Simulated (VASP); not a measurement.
# GdCo3B2 (P6/mmm) in VASP: single point with PBE+U

Aim: the single point of GdCo3B2 with PBE+U.

Everything below comes from runs of VASP 6.6.1. Logs are shortened: lines on timing, memory, paths and dates and some standing lists are left out, and cuts for length are marked.

## (1) Starting point

It takes space group P6/mmm (No. 191, hexagonal). Conventional cell: a = 5.059 Å, b = 5.059 Å, c = 3.019 Å, α = 90.00°, β = 90.00°, γ = 120.00°. Co (site symmetry mmm) has 4 B at 2.10 Å as nearest neighbours. Gd (site symmetry 6/mmm) has 6 B at 2.92 Å and 12 Co at 2.95 Å and 2 Gd at 3.02 Å as nearest neighbours. Around B (site symmetry -6m2) lie 6 Co at 2.10 Å.

## (2) Single point, PBE+U, collinear spin, typed start

File INCAR:

```
ALGO     = Normal         # electronic algorithm
EDIFF    = 1E-6           # SCF threshold, eV
ENCUT    = 520            # plane-wave cutoff, eV
GGA      = PE             # functional
ISIF     = 2              # what is computed and relaxed
ISMEAR   = -1             # smearing method
ISPIN    = 2              # spin polarisation
LASPH    = T              # aspherical terms in the spheres
LCHARG   = F              # write CHGCAR
LDAU     = T              # DFT+U
LDAUJ    = 0 0 0        
LDAUL    = 2 3 -1         # shell
LDAUPRINT= 1            
LDAUTYPE = 2            
LDAUU    = 3.32 6.4 0     # U, eV
LMAXMIX  = 6              # l up to which the mixer works
LORBIT   = 11             # projections on sites
LREAL    = F              # projectors in reciprocal space
LWAVE    = F              # write WAVECAR
MAGMOM   = 3 3 3 7 0 0    # initial moments
NBANDS   = 38             # bands
NELM     = 150            # most SCF steps
PREC     = Accurate       # precision mode
SIGMA    = 0.1            # smearing width, eV
```

File KPOINTS:

```
k-points
0
Gamma
  5 5 7
```

File POSCAR:

```
GdCo3B2
1.0
    5.0589989100      0.0000000000      0.0000000000
   -2.5294994500      4.3812215700      0.0000000000
    0.0000000000      0.0000000000      3.0190000000
Co Gd B
3 1 2
Direct
    0.5000000000      0.0000000000      0.5000000000
    0.5000000000      0.5000000000      0.5000000000
    0.0000000000      0.5000000000      0.5000000000
    0.0000000000      0.0000000000      0.0000000000
    0.3333333300      0.6666666700      0.0000000000
    0.6666666700      0.3333333300      0.0000000000
```

Potentials or basis: VASP PAW PBE potentials, release 64 (Co, Gd, B).

The run is started by

```console
cat potpaw_PBE.64/Co/POTCAR potpaw_PBE.64/Gd/POTCAR potpaw_PBE.64/B/POTCAR > POTCAR
mpirun -np 1 vasp_std > vasp.out
```

OUTCAR:

```text
EDIFF = 1E-6
   ENCUT = 520
   GGA = PE
   ISIF = 2
   ISMEAR = -1
   ISPIN = 2
   LASPH = T
   LORBIT = 11
   LREAL = F
   NELM = 150
   PREC = Accurate

 ion  position               nearest neighbor table
   1  0.500  0.000  0.500-   5 2.10   6 2.10   5 2.10   6 2.10   2 2.53   2 2.53   3 2.53   3 2.53
                             4 2.95   4 2.95   4 2.95   4 2.95
   2  0.500  0.500  0.500-   5 2.10   6 2.10   5 2.10   6 2.10   1 2.53   1 2.53   3 2.53   3 2.53
                             4 2.95   4 2.95   4 2.95   4 2.95
   3  0.000  0.500  0.500-   5 2.10   6 2.10   5 2.10   6 2.10   1 2.53   1 2.53   2 2.53   2 2.53
                             4 2.95   4 2.95   4 2.95   4 2.95
   4  0.000  0.000  0.000-   3 2.95   3 2.95   3 2.95   3 2.95   2 2.95   2 2.95   2 2.95   2 2.95
                             1 2.95   1 2.95   1 2.95   1 2.95
   5  0.333  0.667  0.000-   1 2.10   1 2.10   3 2.10   3 2.10   2 2.10   2 2.10
   6  0.667  0.333  0.000-   1 2.10   1 2.10   3 2.10   3 2.10   2 2.10   2 2.10

  LATTYP: Found a hexagonal cell.
 ALAT       =     5.0589989100
 C/A-ratio  =     0.5967583812

  Lattice vectors:

 A1 = (   5.0589989100,   0.0000000000,   0.0000000000)
 A2 = (  -2.5294994500,   4.3812215700,   0.0000000000)
 A3 = (   0.0000000000,   0.0000000000,   3.0190000000)

Analysis of symmetry for initial positions (statically):
=====================================================================
 Subroutine PRICEL returns:
 Original cell was already a primitive cell.

 Routine SETGRP: Setting up the symmetry group for a
 hexagonal supercell.

 Subroutine GETGRP returns: Found 24 space group operations
 (whereof 24 operations were pure point group operations)
 out of a pool of 24 trial point group operations.

The static configuration has the point symmetry D_6h.

Analysis of symmetry for dynamics (positions and initial velocities):
=====================================================================
 Subroutine PRICEL returns:
 Original cell was already a primitive cell.

 Routine SETGRP: Setting up the symmetry group for a
 hexagonal supercell.

 Subroutine GETGRP returns: Found 24 space group operations
 (whereof 24 operations were pure point group operations)
 out of a pool of 24 trial point group operations.

The dynamic configuration has the point symmetry D_6h.

[... 298 lines left out ...]

 number of electron      51.0000009 magnetization       8.2250240

 Free energy of the ion-electron system (eV)
  ---------------------------------------------------
  ext. energy  EPLUGINS =         0.00000000
  ---------------------------------------------------
  free energy    TOTEN  =       -39.86311334 eV

  energy without entropy =      -39.81032341  energy(sigma->0) =      -39.83671838

 E-fermi :   7.8298     XC(G=0): -12.7945

 val. band max:        7.7979708895   @ k =   0.4000   0.0000   0.4286
 cond. band min:       7.8907349743   @ k =   0.0000   0.0000   0.1429
 fundamental gap:      0.0927640848
 Fermi energy:         7.8298010981

 spin component 1

 k-point     1 :       0.0000    0.0000    0.0000
  band No.  band energies     occupation
      1     -36.7962      1.00000
      2     -14.1867      1.00000
      3     -14.1867      1.00000
      4     -13.5228      1.00000
      5      -2.7398      1.00000
      6       0.4282      1.00000
[... 789 lines left out ...]
     36      11.6495      0.00000
     37      13.0803      0.00000
 Fermi energy:         7.8298010981

 spin component 2

 k-point     1 :       0.0000    0.0000    0.0000
  band No.  band energies     occupation
      1     -33.6634      1.00000
      2     -12.0488      1.00000
      3     -12.0488      1.00000
      4     -11.2162      1.00000
      5      -2.7176      1.00000
      6       1.9400      1.00000
[... 789 lines left out ...]
     36      12.5433      0.00000
     37      13.5778      0.00000
 [bands above 37 left out]

------------------------ aborting loop because EDIFF is reached ----------------------------------------

  FORCE on cell =-STRESS in cart. coord.  units (eV):
  Direction    XX          YY          ZZ          XY          YZ          ZX
  --------------------------------------------------------------------------------------
  -------------------------------------------------------------------------------------
  Total       -1.0319928     -1.0319928     -3.1665014     -0.0000000      0.0000000      0.0000000
  in kB      -24.7095215    -24.7095214    -75.8171318     -0.0000000      0.0000000      0.0000000
  external PRESSURE =     -41.7453916 kB  Pullay stress =       0.0000000 kB

 VOLUME and BASIS-vectors are now :
 -----------------------------------------------------------------------------
  energy-cutoff  :      520.00
  volume of cell :       66.91
      direct lattice vectors                 reciprocal lattice vectors
     5.058998910  0.000000000  0.000000000     0.197667566  0.114123422  0.000000000
    -2.529499450  4.381221570  0.000000000     0.000000000  0.228246845  0.000000000
     0.000000000  0.000000000  3.019000000     0.000000000  0.000000000  0.331235508

 POSITION                                       TOTAL-FORCE (eV/Angst)
 -----------------------------------------------------------------------------------
      2.52950      0.00000      1.50950         0.000000      0.000000      0.000000
      1.26475      2.19061      1.50950         0.000000      0.000000      0.000000
     -1.26475      2.19061      1.50950         0.000000      0.000000      0.000000
      0.00000      0.00000      0.00000         0.000000      0.000000      0.000000
     -0.00000      2.92081      0.00000        -0.000000      0.000000      0.000000
      2.52950      1.46041      0.00000         0.000000      0.000000     -0.000000
 -----------------------------------------------------------------------------------
    total drift:                               -0.000000      0.000000     -0.000000

  FREE ENERGIE OF THE ION-ELECTRON SYSTEM (eV)
  ---------------------------------------------------
  free  energy   TOTEN  =       -39.8631133443 eV

  energy  without entropy=      -39.8103234059  energy(sigma->0) =      -39.83671838

 total charge

# of ion       s       p       d       f       tot
--------------------------------------------------
    1        0.478   0.590   7.522   0.000   8.590
    2        0.478   0.590   7.522   0.000   8.590
    3        0.478   0.590   7.522   0.000   8.590
    4        2.055   5.626   0.629   6.969  15.279
    5        0.706   1.055   0.000   0.000   1.762
    6        0.706   1.055   0.000   0.000   1.762
--------------------------------------------------
tot          4.903   9.506  23.194   6.969  44.572

 magnetization (x)

# of ion       s       p       d       f       tot
--------------------------------------------------
    1        0.002   0.000   0.420   0.000   0.422
    2        0.002   0.000   0.420   0.000   0.422
    3        0.002   0.000   0.420   0.000   0.422
    4       -0.001  -0.079   0.059   6.890   6.869
    5       -0.008  -0.034   0.000   0.000  -0.042
    6       -0.008  -0.034   0.000   0.000  -0.042
--------------------------------------------------
tot         -0.010  -0.147   1.319   6.890   8.053
```

stdout:

```text
POSCAR found type information on POSCAR CoGdB
 POSCAR found :  3 types and       6 ions
 scaLAPACK will be used
 LDA part: xc-table for (Slater+PW92), standard interpolation
 POSCAR, INCAR and KPOINTS ok, starting setup
 FFT: planning ... GRIDC
 FFT: planning ... GRID_SOFT
 FFT: planning ... GRID
 WAVECAR not read
 entering main loop
```

Wall time 2 min (1 thread of Intel Xeon 6975P-C (Granite Rapids), shared host); peak memory 0.29 GiB.

Results:

```yaml
Free_energy: -39.8631 eV
Pressure: -4.2 GPa
Band_gap_on_the_k_mesh: none (metal or under the smearing width)
Net_moment: 8.23 μB per cell
Site_moments: Co +0.42; Gd +6.87; B -0.04 μB
Valence_electrons_inside_the_program's_atomic_spheres: Co 8.59; Gd 15.28; B 1.76
```

Stress tensor (GPa, compression positive):
```
-2.47  0.00  0.00
 0.00 -2.47  0.00
 0.00  0.00 -7.58
```

Eigenvalues of the final occupation matrices:
| site | spin | trace | eigenvalues |
| --- | --- | --- | --- |
| site 1 d | 1 | 3.99 | 0.64 0.78 0.82 0.87 0.88 |
| site 1 d | 2 | 3.57 | 0.36 0.72 0.77 0.84 0.88 |
| site 2 d | 1 | 3.99 | 0.64 0.78 0.82 0.87 0.88 |
| site 2 d | 2 | 3.57 | 0.36 0.72 0.77 0.84 0.88 |
| site 3 d | 1 | 3.99 | 0.64 0.78 0.82 0.87 0.88 |
| site 3 d | 2 | 3.57 | 0.36 0.72 0.77 0.84 0.88 |
| site 4 f | 1 | 6.94 | 0.99 0.99 0.99 0.99 0.99 0.99 0.99 |
| site 4 f | 2 | 0.04 | 0.00 0.01 0.01 0.01 0.01 0.01 0.01 |

Caveat: spin-orbit coupling is left out, which moves the levels of the heavy elements. The state reached can hang on the start; a lower one may exist.
